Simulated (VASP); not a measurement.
# Al15NiN16 (a cell with a defect) in VASP: single point with PBEsol+U

Aim: the single point of Al15NiN16 (a cell with a defect) with PBEsol+U.

Program: VASP 6.6.1. These are calculated values, not measurements. Logs are shortened: lines on timing, memory, paths and dates and some standing lists are left out, and cuts for length are marked.

**1. The crystal as given**

The cell holds a defect, 32 atoms: a = 6.220 Å, b = 6.220 Å, c = 9.960 Å, α = 90.00°, β = 90.00°, γ = 120.00°.

**2. Single point, PBEsol+U**

INCAR reads:

```
PREC     = Accurate       # precision mode
ENCUT    = 450            # plane-wave cutoff, eV
EDIFF    = 1E-5           # SCF threshold, eV
ISMEAR   = 0              # smearing method
SIGMA    = 0.03           # smearing width, eV
LREAL    = Auto         
LASPH    = True           # aspherical terms in the spheres
NELM     = 120            # most SCF steps
ALGO     = Normal         # electronic algorithm
ISIF     = 2              # what is computed and relaxed
LWAVE    = False          # write WAVECAR
LCHARG   = False          # write CHGCAR
LMAXMIX  = 4              # l up to which the mixer works
LDAU     = True           # DFT+U
LDAUTYPE = 2            
LDAUL    = 2 -1 -1        # shell
LDAUU    = 5 0 0          # U, eV
LDAUJ    = 0 0 0        
LDAUPRINT= 1            
GGA      = PS             # functional
LORBIT   = 11             # projections on sites
KPAR     = 4
```

KPOINTS reads:

```
Automatic mesh
0
Gamma
  3 3 2
```

POSCAR reads:

```
Al15NiN16
1.0
    6.2200008610      0.0000000000      0.0000000000
   -3.1100004305      5.3866787572      0.0000000000
    0.0000000000      0.0000000000      9.9600000000
Ni Al N
1 15 16
Direct
    0.3333333333      0.1666666667      0.0000000000
    0.3333333333      0.1666666667      0.5000000000
    0.3333333333      0.6666666667      0.0000000000
    0.3333333333      0.6666666667      0.5000000000
    0.8333333333      0.1666666667      0.0000000000
    0.8333333333      0.1666666667      0.5000000000
    0.8333333333      0.6666666667      0.0000000000
    0.8333333333      0.6666666667      0.5000000000
    0.1666666667      0.3333333333      0.2500000000
    0.1666666667      0.3333333333      0.7500000000
    0.1666666667      0.8333333333      0.2500000000
    0.1666666667      0.8333333333      0.7500000000
    0.6666666667      0.3333333333      0.2500000000
    0.6666666667      0.3333333333      0.7500000000
    0.6666666667      0.8333333333      0.2500000000
    0.6666666667      0.8333333333      0.7500000000
    0.3333333333      0.1666666667      0.1910000000
    0.3333333333      0.1666666667      0.6910000000
    0.3333333333      0.6666666667      0.1910000000
    0.3333333333      0.6666666667      0.6910000000
    0.8333333333      0.1666666667      0.1910000000
    0.8333333333      0.1666666667      0.6910000000
    0.8333333333      0.6666666667      0.1910000000
    0.8333333333      0.6666666667      0.6910000000
    0.1666666667      0.3333333333      0.4410000000
    0.1666666667      0.3333333333      0.9410000000
    0.1666666667      0.8333333333      0.4410000000
    0.1666666667      0.8333333333      0.9410000000
    0.6666666667      0.3333333333      0.4410000000
    0.6666666667      0.3333333333      0.9410000000
    0.6666666667      0.8333333333      0.4410000000
    0.6666666667      0.8333333333      0.9410000000
```

Potentials or basis: VASP PAW PBE potentials, release 64 (Ni, Al, N).

On the command line:

```sh
cat potpaw_PBE.64/Ni/POTCAR potpaw_PBE.64/Al/POTCAR potpaw_PBE.64/N/POTCAR > POTCAR
mpirun -np 8 vasp_std > vasp.out
```

OUTCAR:

```text
PREC = Accurate
   ENCUT = 450
   EDIFF = 1E-5
   ISMEAR = 0
   LREAL = Auto
   LASPH = True
   NELM = 120
   ISIF = 2
   GGA = PS
   LORBIT = 11

 ion  position               nearest neighbor table
   1  0.333  0.167  0.000-  26 1.89  30 1.89  28 1.89  17 1.90   9 3.07  10 3.07  13 3.07  14 3.07
                            11 3.07  12 3.07   5 3.11   5 3.11   7 3.11   3 3.11   3 3.11   7 3.11
   2  0.333  0.167  0.500-  25 1.89  29 1.89  27 1.89  18 1.90   9 3.07  10 3.07  13 3.07  14 3.07
                            11 3.07  12 3.07   6 3.11   6 3.11   8 3.11   4 3.11   4 3.11   8 3.11
   3  0.333  0.667  0.000-  28 1.89  32 1.89  26 1.89  19 1.90  11 3.07  12 3.07  15 3.07  16 3.07
                             9 3.07  10 3.07   7 3.11   7 3.11   1 3.11   1 3.11   5 3.11   5 3.11
   4  0.333  0.667  0.500-  27 1.89  31 1.89  25 1.89  20 1.90  11 3.07  12 3.07  15 3.07  16 3.07
                             9 3.07  10 3.07   8 3.11   8 3.11   2 3.11   2 3.11   6 3.11   6 3.11
   5  0.833  0.167  0.000-  30 1.89  26 1.89  32 1.89  21 1.90  13 3.07  14 3.07   9 3.07  10 3.07
                            15 3.07  16 3.07   1 3.11   1 3.11   7 3.11   7 3.11   3 3.11   3 3.11
   6  0.833  0.167  0.500-  29 1.89  25 1.89  31 1.89  22 1.90  13 3.07  14 3.07   9 3.07  10 3.07
                            15 3.07  16 3.07   2 3.11   2 3.11   8 3.11   8 3.11   4 3.11   4 3.11
   7  0.833  0.667  0.000-  32 1.89  28 1.89  30 1.89  23 1.90  15 3.07  16 3.07  11 3.07  12 3.07
                            13 3.07  14 3.07   3 3.11   3 3.11   5 3.11   5 3.11   1 3.11   1 3.11
   8  0.833  0.667  0.500-  31 1.89  27 1.89  29 1.89  24 1.90  15 3.07  16 3.07  11 3.07  12 3.07
                            13 3.07  14 3.07   4 3.11   4 3.11   6 3.11   6 3.11   2 3.11   2 3.11
   9  0.167  0.333  0.250-  17 1.89  21 1.89  19 1.89  25 1.90   1 3.07   2 3.07   5 3.07   6 3.07
[... 17 lines left out ...]
  19  0.333  0.667  0.191-  11 1.89  15 1.89   9 1.89   3 1.90
  20  0.333  0.667  0.691-  12 1.89  16 1.89  10 1.89   4 1.90
  21  0.833  0.167  0.191-  13 1.89   9 1.89  15 1.89   5 1.90
  22  0.833  0.167  0.691-  14 1.89  10 1.89  16 1.89   6 1.90
[... 8 lines left out ...]
  31  0.667  0.833  0.441-   8 1.89   4 1.89   6 1.89  15 1.90
  32  0.667  0.833  0.941-   7 1.89   3 1.89   5 1.89  16 1.90

  LATTYP: Found a hexagonal cell.
 ALAT       =     6.2200008610
 C/A-ratio  =     1.6012859520

  Lattice vectors:

 A1 = (   6.2200008610,   0.0000000000,   0.0000000000)
 A2 = (  -3.1100004305,   5.3866787572,   0.0000000000)
 A3 = (   0.0000000000,   0.0000000000,   9.9600000000)

Analysis of symmetry for initial positions (statically):
=====================================================================
 Subroutine PRICEL returns:
 Original cell was already a primitive cell.

 Routine SETGRP: Setting up the symmetry group for a
 hexagonal supercell.

 Subroutine GETGRP returns: Found  6 space group operations
 (whereof  2 operations were pure point group operations)
 out of a pool of 24 trial point group operations.

The static configuration has the point symmetry C_1h.
 The point group associated with its full space group is C_3v.

Analysis of symmetry for dynamics (positions and initial velocities):
=====================================================================
 Subroutine PRICEL returns:
 Original cell was already a primitive cell.

 Routine SETGRP: Setting up the symmetry group for a
 hexagonal supercell.

 Subroutine GETGRP returns: Found  6 space group operations
 (whereof  2 operations were pure point group operations)
 out of a pool of 24 trial point group operations.

The dynamic configuration has the point symmetry C_1h.
 The point group associated with its full space group is C_3v.

 Subroutine INISYM returns: Found  6 space group operations
 (whereof  2 operations are pure point group operations),
 and found     1 'primitive' translations

----------------------------------------------------------------------------------------

                                     Primitive cell

  volume of cell :     333.7113

[... 145 lines left out ...]
   EFERMI_NEDOS =   21; number of points for ismear=-14 and -15
   IALGO  =     38    algorithm
   IMIX   =      4    mixing-type and parameters
     AMIX     =   0.40;   BMIX     =  1.00
     AMIX_MAG =   1.60;   BMIX_MAG =  1.00
  volume/ion in A,a.u.               =      10.43        70.37
  Fermi-wavevector in a.u.,A,eV,Ry     =   1.210772  2.288028 19.945726  1.465969
  Thomas-Fermi vector in A             =   2.346309
   LORBIT       =     11    0 simple, 1 ext, 2 COOP (PROOUT), +10 PAW based schemes
 LDA+U is selected, type is set to LDAUTYPE =  2
   angular momentum for each species LDAUL =     2   -1   -1
   U (eV)           for each species LDAUU =   5.0  0.0  0.0
   J (eV)           for each species LDAUJ =   0.0  0.0  0.0
   GGA     = PS    functional components
   LHFCALC =     F    Hartree Fock is set to
   AEXX    =    0.0000 exact exchange contribution
   IVDW    =     0    specifies the selected vdW correction
   LEPSILON=     F    determine dielectric tensor
   LRPA    =     F    only Hartree local field effects (RPA)
 non-spin polarized calculation
 Gauss-broadening in eV      SIGMA  =   0.03
  energy-cutoff  :      450.00
  volume of cell :      333.71
 maximum number of plane-waves:      7283
 NGX is ok and might be reduce to    48
   NGX = 21   NGY = 21   NGZ = 35

atom =   1  type =  1  l = 2

 onsite density matrix

spin component  1

  0.8567 -0.0000  0.0000  0.0729 -0.0000
 -0.0000  0.9350  0.0000  0.0000  0.0729
  0.0000  0.0000  0.6937 -0.0000  0.0000
  0.0729  0.0000 -0.0000  0.9350  0.0000
 -0.0000  0.0729  0.0000  0.0000  0.8567

spin component  2

  0.8567 -0.0000  0.0000  0.0729 -0.0000
 -0.0000  0.9350  0.0000  0.0000  0.0729
  0.0000  0.0000  0.6937 -0.0000  0.0000
  0.0729  0.0000 -0.0000  0.9350  0.0000
 -0.0000  0.0729  0.0000  0.0000  0.8567

 occupancies and eigenvectors

  o =  0.6937  v =  0.0000  0.0000  1.0000  0.0000 -0.0000  0.0000  0.0000  0.0000  0.0000  0.0000      0.0000  0.0000  0.0000  0.0000  0.0000  0.0000  0.0000  0.0000  0.0000  0.0000
  o =  0.6937  v =  0.0000  0.0000  0.0000  0.0000  0.0000  0.0000  0.0000  1.0000  0.0000 -0.0000      0.0000  0.0000  0.0000  0.0000  0.0000  0.0000  0.0000  0.0000  0.0000  0.0000
  o =  0.8132  v =  0.0000  0.0000  0.0000  0.0000  0.0000 -0.8582 -0.0000  0.0000  0.5133 -0.0000      0.0000  0.0000  0.0000  0.0000  0.0000  0.0000  0.0000  0.0000  0.0000  0.0000
  o =  0.8132  v = -0.8582 -0.0000  0.0000  0.5133 -0.0000  0.0000  0.0000  0.0000  0.0000  0.0000      0.0000  0.0000  0.0000  0.0000  0.0000  0.0000  0.0000  0.0000  0.0000  0.0000
  o =  0.8132  v =  0.0000  0.0000  0.0000  0.0000  0.0000  0.0000  0.5133 -0.0000  0.0000 -0.8582      0.0000  0.0000  0.0000  0.0000  0.0000  0.0000  0.0000  0.0000  0.0000  0.0000
  o =  0.8132  v =  0.0000  0.5133 -0.0000  0.0000 -0.8582  0.0000  0.0000  0.0000  0.0000  0.0000      0.0000  0.0000  0.0000  0.0000  0.0000  0.0000  0.0000  0.0000  0.0000  0.0000
  o =  0.9786  v =  0.5133 -0.0000  0.0000  0.8582 -0.0000  0.0000  0.0000  0.0000  0.0000  0.0000      0.0000  0.0000  0.0000  0.0000  0.0000  0.0000  0.0000  0.0000  0.0000  0.0000
  o =  0.9786  v =  0.0000  0.0000  0.0000  0.0000  0.0000  0.5133 -0.0000  0.0000  0.8582 -0.0000      0.0000  0.0000  0.0000  0.0000  0.0000  0.0000  0.0000  0.0000  0.0000  0.0000
  o =  0.9786  v =  0.0000 -0.8582 -0.0000 -0.0000 -0.5133  0.0000  0.0000  0.0000  0.0000  0.0000      0.0000  0.0000  0.0000  0.0000  0.0000  0.0000  0.0000  0.0000  0.0000  0.0000
  o =  0.9786  v =  0.0000  0.0000  0.0000  0.0000  0.0000  0.0000 -0.8582 -0.0000 -0.0000 -0.5133      0.0000  0.0000  0.0000  0.0000  0.0000  0.0000  0.0000  0.0000  0.0000  0.0000

 number of electron     134.9999985 magnetization

 Free energy of the ion-electron system (eV)
  ---------------------------------------------------
  ext. energy  EPLUGINS =         0.00000000
  ---------------------------------------------------
  free energy    TOTEN  =      -243.77801036 eV

  energy without entropy =     -243.76441139  energy(sigma->0) =     -243.77121088

 E-fermi :   7.3637     XC(G=0): -11.1710

 val. band max:        7.2920000342   @ k =   0.0000   0.0000   0.0000
 cond. band min:       7.3652342609   @ k =   0.3333   0.0000   0.5000
 fundamental gap:      0.0732342267
 Fermi energy:         7.3636662633

 k-point     1 :       0.0000    0.0000    0.0000
  band No.  band energies     occupation
      1      -9.1737      2.00000
      2      -8.3046      2.00000
      3      -8.2484      2.00000
      4      -7.2334      2.00000
      5      -7.2334      2.00000
      6      -7.1677      2.00000
[... 481 lines left out ...]
     78      13.1242      0.00000
     79      13.1260      0.00000
 [bands above 79 left out]

------------------------ aborting loop because EDIFF is reached ----------------------------------------

  FORCE on cell =-STRESS in cart. coord.  units (eV):
  Direction    XX          YY          ZZ          XY          YZ          ZX
  --------------------------------------------------------------------------------------
  -------------------------------------------------------------------------------------
  Total       -0.9337904     -0.9337904     -1.4256295      0.0000000     -0.0000000     -0.0000000
  in kB       -4.4832103     -4.4832103     -6.8445738      0.0000000     -0.0000000     -0.0000000
  external PRESSURE =      -5.2703315 kB  Pullay stress =       0.0000000 kB

 VOLUME and BASIS-vectors are now :
 -----------------------------------------------------------------------------
  energy-cutoff  :      450.00
  volume of cell :      333.71
      direct lattice vectors                 reciprocal lattice vectors
     6.220000861  0.000000000  0.000000000     0.160771682  0.092821574  0.000000000
    -3.110000430  5.386678757  0.000000000     0.000000000  0.185643148  0.000000000
     0.000000000  0.000000000  9.960000000     0.000000000  0.000000000  0.100401606

 POSITION                                       TOTAL-FORCE (eV/Angst)
 -----------------------------------------------------------------------------------
      1.55500      0.89778      0.00000         0.000000      0.000000     -0.064366
      1.55500      0.89778      4.98000         0.000000      0.000000      0.092220
     -0.00000      3.59112      0.00000         0.301812      0.174251      0.295479
     -0.00000      3.59112      4.98000         0.052073      0.030065     -0.026556
      4.66500      0.89778      0.00000         0.000000     -0.348502      0.295479
      4.66500      0.89778      4.98000        -0.000000     -0.060129     -0.026556
[... 24 lines left out ...]
      1.55500      4.48890      4.39236         0.000000      0.000000      0.037592
      1.55500      4.48890      9.37236         0.000000      0.000000     -0.128834
 -----------------------------------------------------------------------------------
    total drift:                                0.000003     -0.000000      0.030179

  FREE ENERGIE OF THE ION-ELECTRON SYSTEM (eV)
  ---------------------------------------------------
  free  energy   TOTEN  =      -243.7780103644 eV

  energy  without entropy=     -243.7644113947  energy(sigma->0) =     -243.77121088

 total charge

# of ion       s       p       d       tot
------------------------------------------
    1        0.500   0.622   8.516   9.638
    2        0.369   0.444   0.000   0.813
    3        0.372   0.442   0.000   0.814
    4        0.369   0.443   0.000   0.812
    5        0.372   0.442   0.000   0.814
    6        0.369   0.443   0.000   0.812
[... 24 lines left out ...]
   31        1.223   2.614   0.000   3.837
   32        1.222   2.614   0.000   3.837
--------------------------------------------------
tot         25.684  48.738   8.516  82.938
```

Wall time 45 s (8 MPI ranks of AMD EPYC 9R45 (Zen 5), shared host); peak memory 0.32 GiB.

What came out:

```yaml
Free_energy: -243.7780 eV
Largest_force: 0.471 eV/Å
Band_gap_on_the_k_mesh: none (metal or under the smearing width)
Valence_electrons_inside_the_program's_atomic_spheres: Ni 9.64; Al 0.81; N 3.77, 3.84
```

Forces in eV/Å, atoms in the order of the input:
```
Ni   0.000  0.000 -0.064
Al   0.000  0.000  0.092
Al   0.302  0.174  0.295
Al   0.052  0.030 -0.027
Al   0.000 -0.349  0.295
Al   0.000 -0.060 -0.027
Al  -0.302  0.174  0.295
Al  -0.052  0.030 -0.027
Al  -0.165  0.095 -0.273
Al   0.137 -0.079 -0.017
Al   0.000 -0.190 -0.273
Al   0.000  0.158 -0.017
Al   0.165  0.095 -0.273
Al  -0.137 -0.079 -0.017
Al   0.000  0.000 -0.098
Al   0.000  0.000  0.114
N    0.000  0.000  0.139
N    0.000  0.000 -0.171
N   -0.031 -0.018  0.066
N    0.009  0.005 -0.049
N    0.000  0.036  0.066
N    0.000 -0.010 -0.049
N    0.031 -0.018  0.066
N   -0.009  0.005 -0.049
N    0.038 -0.022 -0.012
N   -0.406  0.234  0.042
N    0.000  0.044 -0.012
N    0.000 -0.469  0.042
N   -0.038 -0.022 -0.012
N    0.406  0.234  0.042
N    0.000  0.000  0.038
N    0.000  0.000 -0.129
```

Levels at points of the mesh, in eV from the Fermi level:
```csv
k point,band 64,band 65,band 66,band 67,band 68,band 69,band 70,band 71
"(0.00, 0.00, 0.00)",-1.70,-1.60,-1.60,-0.07,0.17,0.17,2.82,3.85
"(0.00, 0.00, 0.50)",-1.81,-1.55,-1.55,-0.25,0.16,0.16,3.57,3.57
```

Eigenvalues of the final occupation matrices:
```csv
site,spin,trace,eigenvalues
site 1 d,1,4.28,0.69 0.81 0.81 0.98 0.98
site 1 d,2,4.28,0.69 0.81 0.81 0.98 0.98
```

Caveat: the k mesh is coarse (spacing up to 0.39 Å⁻¹), so the values aren't converged; the cutoff is under 1.25 times the usual one of these potentials, so pressure, stress and relaxed cells hold a basis-set (Pulay) error; the PAW data sets were made with another functional, which shifts forces and pressure a little; the run has no spin polarisation; U without spin polarisation on a metal has little footing. Spin polarisation is off, so any magnetic state and its effect on volume and gap are missing.
